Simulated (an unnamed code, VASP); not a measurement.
# SnS2 (Berndtite-2T): VASP beside the unnamed code

Wanted: the spread between two codes on one cell, functional and k mesh. The cell is taken from a series of runs on this material, whose earlier steps may have relaxed, scaled, displaced or heated it; both programs get it as it stands.

Method: plane waves, with VASP 6.6.1 beside it; PBEsol, in the unnamed code.

### Step 1. The structure

The structure is trigonal, space group P-3m1 (No. 164). The conventional cell has a = 3.651 Å, b = 3.651 Å, c = 6.070 Å, α = 90.00°, β = 90.00°, γ = 120.00°. Nearest to Sn lie 6 S at 2.57 Å. S has 3 Sn at 2.57 Å nearest. Farther neighbours and most contacts between anions are not listed.

Coordinates:

```cif
data_structure
_symmetry_space_group_name_H-M 'P-3m1'
_symmetry_Int_Tables_number 164
_cell_length_a 3.6510
_cell_length_b 3.6510
_cell_length_c 6.0699
_cell_angle_alpha 90.000
_cell_angle_beta 90.000
_cell_angle_gamma 120.000
_cell_volume 70.07
loop_
_atom_site_label
_atom_site_type_symbol
_atom_site_symmetry_multiplicity
_atom_site_Wyckoff_symbol
_atom_site_fract_x
_atom_site_fract_y
_atom_site_fract_z
_atom_site_occupancy
Sn1 Sn 1 a 0.00000 0.00000 0.00000 1
S1 S 2 d 0.33333 0.66667 0.24283 1
```

### Step 2. VASP: zone-centre phonons, PBEsol

Second derivatives magnify differences that forces hide, and they need a tight electronic threshold.

Lines of VASP's logs that name or quote its potential files are left out.

File INCAR:

```
SYSTEM = SnS2
PREC = Accurate
ENCUT = 500
EDIFF = 1E-08
NELM = 120
ISMEAR = 0
SIGMA = 0.01
LREAL = .FALSE.
ALGO = Normal
GGA = PS
NBANDS = 19
LORBIT = 11
LWAVE = .FALSE.
LCHARG = .FALSE.
ISIF = 2
IBRION = 8
LASPH = .TRUE.
GGA_COMPAT = .FALSE.
EFERMI = MIDGAP
KPAR = 2
```

File POSCAR:

```
SnS2
1.0
    3.6509775826      0.0000000000      0.0000000000
   -1.8254887913      3.1618393352      0.0000000000
    0.0000000000      0.0000000000      6.0699048215
Sn S
1 2
Direct
    0.0000000000      0.0000000000      0.0000000000
    0.3333333333      0.6666666667      0.2428275541
    0.6666666667      0.3333333333      0.7571724459
```

File KPOINTS:

```
Automatic mesh
0
Gamma
9 9 4
0 0 0
```

The projector-augmented-wave data sets are Sn_d and S (PBE family, release 64).

The run is started by

```
$ mpirun -np 2 vasp_std
```

Numbers of over 12 decimals in the logs are rounded to 6 here.

Log:

```text
[banner, memory and clock lines left out]
running    2 mpi-ranks, on    1 nodes
 distrk:  each k-point on    1 cores,    2 groups
 distr:  one band on    1 cores,    1 groups

 POSCAR found type information on POSCAR SnS
 POSCAR found :  2 types and       3 ions
|                                                                             |
|               ----> ADVICE to this user running VASP <----                  |
|                                                                             |
|     You enforced a specific xc type in the INCAR file but a different       |
|     [... a line on the potential file left out ...]
|     I HOPE YOU KNOW WHAT YOU ARE DOING!                                     |
|                                                                             |

 LDA part: xc-table for (Slater+PW92), standard interpolation
 POSCAR, INCAR and KPOINTS ok, starting setup
 FFT: planning ... GRIDC
 FFT: planning ... GRID_SOFT
 FFT: planning ... GRID
 WAVECAR not read
 entering main loop
       N       E                     dE             d eps       ncg     rms          rms(c)
DAV:   1     0.208190839142E+03    0.20819E+03   -0.12231E+04  1682   0.156E+03
DAV:   2     0.887425149618E+01   -0.19932E+03   -0.19249E+03  1812   0.404E+02
DAV:   3    -0.138825315391E+02   -0.22757E+02   -0.22405E+02  1980   0.120E+02
DAV:   4    -0.147075555789E+02   -0.82502E+00   -0.82350E+00  2046   0.240E+01
DAV:   5    -0.147303141235E+02   -0.22759E-01   -0.22756E-01  2373   0.400E+00    0.848E+00
DAV:   6    -0.143084837206E+02    0.42183E+00   -0.84874E-01  2489   0.109E+01    0.590E+00
DAV:   7    -0.142749971566E+02    0.33487E-01   -0.26508E-01  2202   0.368E+00    0.156E+00
DAV:   8    -0.142718713611E+02    0.31258E-02   -0.27628E-02  2201   0.169E+00    0.617E-01
DAV:   9    -0.142718838520E+02   -0.12491E-04   -0.21562E-03  1878   0.359E-01    0.145E-01
DAV:  10    -0.142718815801E+02    0.22718E-05   -0.29274E-04  2177   0.116E-01    0.726E-02
DAV:  11    -0.142719055146E+02   -0.23935E-04   -0.42425E-05  1838   0.395E-02    0.140E-02
DAV:  12    -0.142719067873E+02   -0.12727E-05   -0.22194E-06  2103   0.111E-02    0.117E-02
DAV:  13    -0.142719080215E+02   -0.12343E-05   -0.21102E-06  1805   0.957E-03    0.271E-03
DAV:  14    -0.142719080257E+02   -0.41368E-08   -0.99860E-08  2104   0.202E-03
   1 F= -.14271908E+02 E0= -.14271908E+02  d E =0.000000E+00
 Linear response reoptimize wavefunctions to high precision
DAV:   1    -0.142719080341E+02   -0.83892E-08   -0.23282E-08  1922   0.101E-03
DAV:   2    -0.142719080343E+02   -0.27057E-09   -0.25573E-09  1694   0.281E-04
DAV:   3    -0.142719080343E+02    0.47748E-10   -0.58293E-11  1090   0.577E-05
 Linear response DOF=           4
 Linear response progress:
  Degree of freedom:   1/  4
       N       E                     dE             d eps       ncg     rms          rms(c)
RMM:   1    -0.207928701536E+00   -0.20793E+00    0.98836E-01  4310   0.142E+01
RMM:   2    -0.213276788714E+00   -0.53481E-02   -0.14885E-02  6511   0.972E-01    0.974E-02
RMM:   3    -0.213147379769E+00    0.12941E-03   -0.11412E-03  7084   0.244E-01    0.555E-02
RMM:   4    -0.212816355181E+00    0.33102E-03   -0.92822E-05  7267   0.774E-02    0.188E-02
RMM:   5    -0.212735507116E+00    0.80848E-04   -0.11331E-05  7384   0.254E-02    0.624E-03
RMM:   6    -0.212740370111E+00   -0.48630E-05   -0.11847E-06  7664   0.898E-03    0.192E-03
RMM:   7    -0.212746234970E+00   -0.58649E-05   -0.61449E-07  7679   0.315E-03    0.824E-04
RMM:   8    -0.212750019499E+00   -0.37845E-05    0.34350E-08  7657   0.138E-03    0.130E-04
RMM:   9    -0.212749123629E+00    0.89587E-06    0.75038E-08  7898   0.554E-04    0.640E-05
RMM:  10    -0.212749162251E+00   -0.38622E-07    0.61923E-08  7635   0.268E-04    0.107E-05
RMM:  11    -0.212749024096E+00    0.13816E-06    0.29192E-08  8177   0.133E-04    0.110E-05
RMM:  12    -0.212748947852E+00    0.76244E-07    0.19132E-08  7767   0.698E-05    0.594E-06
RMM:  13    -0.212748960915E+00   -0.13062E-07    0.68949E-09  8028   0.410E-05    0.322E-06
RMM:  14    -0.212748918630E+00    0.42284E-07    0.37231E-09  7483   0.260E-05    0.205E-06
RMM:  15    -0.212748942086E+00   -0.23456E-07    0.58128E-10  6651   0.177E-05    0.250E-06
RMM:  16    -0.212748938798E+00    0.32883E-08    0.69094E-10  4896   0.125E-05    0.239E-06
 first order change of Fermi-energy   0.26213E-04
 force on displaced ion       1 direction 1 :  -6.298   0.000   0.000
 Linear response progress:
  Degree of freedom:   2/  4
       N       E                     dE             d eps       ncg     rms          rms(c)
RMM:   1    -0.224918332196E+00   -0.22492E+00    0.10753E+00  2007   0.148E+01
RMM:   2    -0.228932341626E+00   -0.40140E-02   -0.16036E-02  2970   0.955E-01    0.206E-01
RMM:   3    -0.227848465759E+00    0.10839E-02   -0.11574E-03  3192   0.275E-01    0.118E-01
RMM:   4    -0.227047350795E+00    0.80111E-03   -0.28358E-04  3216   0.110E-01    0.406E-02
RMM:   5    -0.226700679231E+00    0.34667E-03   -0.13889E-04  3243   0.579E-02    0.130E-02
RMM:   6    -0.226663468850E+00    0.37210E-04   -0.40606E-05  3387   0.210E-02    0.629E-03
RMM:   7    -0.226713744373E+00   -0.50276E-04   -0.14347E-05  3193   0.927E-03    0.929E-04
RMM:   8    -0.226706060840E+00    0.76835E-05   -0.79492E-06  3264   0.352E-03    0.624E-04
RMM:   9    -0.226712236866E+00   -0.61760E-05   -0.26171E-06  3241   0.135E-03    0.103E-04
RMM:  10    -0.226711478206E+00    0.75866E-06   -0.16418E-06  3580   0.512E-04    0.529E-05
RMM:  11    -0.226712206151E+00   -0.72795E-06   -0.18183E-06  3370   0.215E-04    0.124E-05
RMM:  12    -0.226712065829E+00    0.14032E-06   -0.12730E-06  3579   0.909E-05    0.120E-05
RMM:  13    -0.226711955830E+00    0.11000E-06    0.16404E-07  3629   0.424E-05    0.333E-06
RMM:  14    -0.226711965721E+00   -0.98913E-08    0.21867E-07  3398   0.227E-05    0.233E-06
RMM:  15    -0.226711988102E+00   -0.22381E-07    0.12571E-07  3538   0.162E-05    0.388E-07
RMM:  16    -0.226711958976E+00    0.29126E-07    0.43062E-07  2866   0.123E-05    0.279E-07
RMM:  17    -0.226711981651E+00   -0.22674E-07    0.21956E-07  2079   0.111E-05    0.144E-07
RMM:  18    -0.226711956905E+00    0.24746E-07    0.51809E-07  1872   0.107E-05    0.613E-08
 first order change of Fermi-energy   0.68414E-04
 force on displaced ion       1 direction 3 :  -0.000   0.000 -17.705
 Linear response progress:
  Degree of freedom:   3/  4
       N       E                     dE             d eps       ncg     rms          rms(c)
RMM:   1    -0.102358422957E+00   -0.10236E+00    0.16210E-02 14293   0.188E+00
RMM:   2    -0.101845345122E+00    0.51308E-03   -0.23650E-03 10802   0.361E-01    0.124E-01
RMM:   3    -0.102246252743E+00   -0.40091E-03   -0.39963E-04 12011   0.113E-01    0.551E-02
RMM:   4    -0.102609322653E+00   -0.36307E-03   -0.84589E-05 12044   0.568E-02    0.130E-02
RMM:   5    -0.102637112352E+00   -0.27790E-04   -0.68440E-06 12469   0.169E-02    0.675E-03
RMM:   6    -0.102621040467E+00    0.16072E-04   -0.11626E-07 12563   0.478E-03    0.335E-03
RMM:   7    -0.102629828402E+00   -0.87879E-05    0.94620E-08 12425   0.173E-03    0.643E-04
RMM:   8    -0.102628493624E+00    0.13348E-05    0.52660E-07 13436   0.593E-04    0.167E-04
RMM:   9    -0.102627868782E+00    0.62484E-06    0.34500E-07 12708   0.225E-04    0.597E-05
RMM:  10    -0.102628138194E+00   -0.26941E-06    0.23142E-07 13166   0.913E-05    0.105E-05
RMM:  11    -0.102628180323E+00   -0.42130E-07    0.41112E-07 13595   0.386E-05    0.915E-06
RMM:  12    -0.102628156226E+00    0.24097E-07    0.18351E-07 12697   0.219E-05    0.203E-06
RMM:  13    -0.102628156282E+00   -0.55674E-10    0.93000E-08 10990   0.174E-05    0.572E-07
 first order change of Fermi-energy  -0.39114E-04
 force on displaced ion       2 direction 1 :  -3.906  -0.001  -0.000
 Linear response progress:
  Degree of freedom:   4/  4
       N       E                     dE             d eps       ncg     rms          rms(c)
RMM:   1    -0.126014703207E+00   -0.12601E+00    0.57781E-03  3707   0.199E+00
RMM:   2    -0.123134645182E+00    0.28801E-02   -0.28375E-03  2975   0.323E-01    0.178E-01
RMM:   3    -0.123017766301E+00    0.11688E-03   -0.40206E-04  3177   0.106E-01    0.734E-02
RMM:   4    -0.123046092177E+00   -0.28326E-04   -0.61054E-05  3252   0.504E-02    0.315E-02
RMM:   5    -0.123087476709E+00   -0.41385E-04   -0.20962E-05  3162   0.259E-02    0.879E-03
RMM:   6    -0.123083124011E+00    0.43527E-05   -0.98066E-07  3271   0.795E-03    0.282E-03
RMM:   7    -0.123084183765E+00   -0.10598E-05    0.35576E-07  3186   0.214E-03    0.107E-03
RMM:   8    -0.123086928204E+00   -0.27444E-05    0.74356E-08  3108   0.872E-04    0.259E-04
RMM:   9    -0.123087167641E+00   -0.23944E-06    0.43967E-07  3245   0.374E-04    0.101E-04
RMM:  10    -0.123086822636E+00    0.34501E-06    0.64399E-07  3312   0.151E-04    0.162E-05
RMM:  11    -0.123086853492E+00   -0.30857E-07   -0.40618E-07  3399   0.579E-05    0.130E-05
RMM:  12    -0.123086876961E+00   -0.23468E-07    0.55253E-08  3426   0.273E-05    0.300E-06
RMM:  13    -0.123086883082E+00   -0.61215E-08    0.10503E-07  3411   0.179E-05    0.150E-06
RMM:  14    -0.123086884177E+00   -0.10946E-08    0.12741E-07  3042   0.141E-05    0.237E-07
RMM:  15    -0.123086883732E+00    0.44507E-09    0.11392E-07  2296   0.127E-05    0.845E-08
 first order change of Fermi-energy  -0.38471E+00
 force on displaced ion       2 direction 3 :   0.000   0.000  -9.876
 Linear response finished
```

Parts of OUTCAR (step 2):

```text
ion  position               nearest neighbor table
   1  0.000  0.000  0.000-   2 2.57   3 2.57   3 2.57   2 2.57   3 2.57   2 2.57
   2  0.333  0.667  0.243-   1 2.57   1 2.57   1 2.57
   3  0.667  0.333  0.757-   1 2.57   1 2.57   1 2.57

  LATTYP: Found a hexagonal cell.
 ALAT       =     3.6509775826
 C/A-ratio  =     1.6625423422

 Subroutine GETGRP returns: Found 12 space group operations
 (whereof 12 operations were pure point group operations)

The static configuration has the point symmetry D_3d.

 Found     43 irreducible k-points:

   k-points           NKPTS =     43   k-points in BZ     NKDIM =     43   number of bands    NBANDS=     19

   dimension x,y,z NGX =    28 NGY =   28 NGZ =   48
   dimension x,y,z NGXF=    56 NGYF=   56 NGZF=   96

   ENCUT  =  500.0 eV  36.75 Ry    6.06 a.u.   6.66  6.66 11.07*2*pi/ulx,y,z

   NELECT =      26.0000    total number of electrons

 k-points in reciprocal lattice and weights: Automatic mesh
   0.00000000  0.00000000  0.00000000       0.003
   0.11111111  0.00000000  0.00000000       0.019
   0.22222222  0.00000000  0.00000000       0.019
   0.33333333  0.00000000  0.00000000       0.019
   0.44444444  0.00000000  0.00000000       0.019
   0.11111111  0.11111111  0.00000000       0.019
   0.22222222  0.11111111  0.00000000       0.037
   0.33333333  0.11111111  0.00000000       0.037
   0.44444444  0.11111111  0.00000000       0.019
[...]
0.33333333  0.22222222  0.50000000       0.037
   0.33333333  0.33333333  0.50000000       0.006

 average (electrostatic) potential at core
       1-101.9302       2 -86.1994       3 -86.1994

  Total       -0.0344656     -0.0344656     -0.0234597     -0.0000000      0.0000000      0.0000000
  in kB       -0.7880724     -0.7880724     -0.5364157     -0.0000000      0.0000000      0.0000000
  external PRESSURE =      -0.7041869 kB  Pullay stress =       0.0000000 kB

  energy-cutoff  :      500.00
  volume of cell :       70.07
      direct lattice vectors                 reciprocal lattice vectors
     3.650977583  0.000000000  0.000000000     0.273899244  0.158135802  0.000000000
    -1.825488791  3.161839335  0.000000000     0.000000000  0.316271605  0.000000000
     0.000000000  0.000000000  6.069904821     0.000000000  0.000000000  0.164747229

 POSITION                                       TOTAL-FORCE (eV/Angst)
 -----------------------------------------------------------------------------------
      0.00000      0.00000      0.00000        -0.000000      0.000000      0.000000
     -0.00000      2.10789      1.47394         0.000000     -0.000000      0.000300
      1.82549      1.05395      4.59596         0.000000      0.000000     -0.000300
 -----------------------------------------------------------------------------------
    total drift:                               -0.000000      0.000000      0.000000

 Eigenvectors and eigenvalues of the dynamical matrix
 ----------------------------------------------------

   1 f  =   10.192407 THz    64.040785 2PiTHz  339.982117 cm-1    42.152391 meV
             X         Y         Z           dx          dy          dz
      0.000000  0.000000  0.000000    -0.000000    0.000000   -0.592353
     -0.000000  2.107893  1.473940    -0.000000    0.000000    0.569701
      1.825489  1.053946  4.595965     0.000000   -0.000000    0.569701

   2 f  =    9.116624 THz    57.281441 2PiTHz  304.097857 cm-1    37.703312 meV
             X         Y         Z           dx          dy          dz
      0.000000  0.000000  0.000000    -0.000000    0.000000   -0.000000
     -0.000000  2.107893  1.473940    -0.000000    0.000000    0.707107
      1.825489  1.053946  4.595965     0.000000   -0.000000   -0.707107

   3 f  =    6.077608 THz    38.186736 2PiTHz  202.727177 cm-1    25.134955 meV
             X         Y         Z           dx          dy          dz
      0.000000  0.000000  0.000000     0.000007    0.592490   -0.000000
     -0.000000  2.107893  1.473940    -0.000007   -0.569630   -0.000000
      1.825489  1.053946  4.595965    -0.000007   -0.569630    0.000000

   4 f  =    6.077608 THz    38.186736 2PiTHz  202.727177 cm-1    25.134955 meV
             X         Y         Z           dx          dy          dz
      0.000000  0.000000  0.000000    -0.592490    0.000007    0.000000
     -0.000000  2.107893  1.473940     0.569630   -0.000007   -0.000000
      1.825489  1.053946  4.595965     0.569630   -0.000007    0.000000

   5 f  =    5.964124 THz    37.473693 2PiTHz  198.941747 cm-1    24.665622 meV
             X         Y         Z           dx          dy          dz
      0.000000  0.000000  0.000000     0.000000   -0.000000   -0.000000
     -0.000000  2.107893  1.473940     0.000002    0.707107   -0.000000
      1.825489  1.053946  4.595965    -0.000002   -0.707107    0.000000

   6 f  =    5.964124 THz    37.473693 2PiTHz  198.941747 cm-1    24.665622 meV
             X         Y         Z           dx          dy          dz
      0.000000  0.000000  0.000000     0.000000   -0.000000    0.000000
     -0.000000  2.107893  1.473940    -0.707107    0.000002   -0.000000
      1.825489  1.053946  4.595965     0.707107   -0.000002    0.000000

   7 f/i=    0.001396 THz     0.008774 2PiTHz    0.046581 cm-1     0.005775 meV
             X         Y         Z           dx          dy          dz
      0.000000  0.000000  0.000000     0.000000   -0.000000    0.805679
     -0.000000  2.107893  1.473940     0.000000   -0.000000    0.418857
      1.825489  1.053946  4.595965     0.000000   -0.000000    0.418857

   8 f/i=    0.001868 THz     0.011737 2PiTHz    0.062310 cm-1     0.007725 meV
             X         Y         Z           dx          dy          dz
      0.000000  0.000000  0.000000    -0.650307    0.475454    0.000000
     -0.000000  2.107893  1.473940    -0.338203    0.247267    0.000000
      1.825489  1.053946  4.595965    -0.338203    0.247267    0.000000

   9 f/i=    0.001868 THz     0.011737 2PiTHz    0.062310 cm-1     0.007725 meV
             X         Y         Z           dx          dy          dz
      0.000000  0.000000  0.000000     0.475454    0.650307    0.000000
     -0.000000  2.107893  1.473940     0.247267    0.338203    0.000000
      1.825489  1.053946  4.595965     0.247267    0.338203    0.000000

 ELASTIC MODULI CONTR FROM IONIC RELAXATION (kBar)
 Direction    XX          YY          ZZ          XY          YZ          ZX
 --------------------------------------------------------------------------------
 XX        -201.1452   -195.0371   -449.2392     -0.0000     29.3385      0.0000
 YY        -195.0371   -201.1452   -449.2392     -0.0000    -29.3385      0.0000
 ZZ        -449.2392   -449.2392  -1018.8029     -0.0000      0.0000      0.0000
 XY          -0.0000     -0.0000     -0.0000     -3.0541      0.0000     36.3541
 YZ          29.3385    -29.3385      0.0000      0.0000   -281.8337     -0.0000
 ZX           0.0000      0.0000      0.0000     36.3541     -0.0000   -432.7388
 --------------------------------------------------------------------------------
```

(Continued in part 2 of 2.)

[Lines on the potential files, build, host, timing and source positions are cut from VASP's logs without a mark.]

[Logs are printed without paths, hosts, clocks, repeated set-up lines and the standing remarks that a program may print on its own settings, such as how far it seeks lower states.]

[Hosts, paths, dates, database ids (printed as entryN), source tags and the programs' standing remarks are cut or masked in the printed files.]

[VASP runs that did not converge can be left out without a line of their own.]
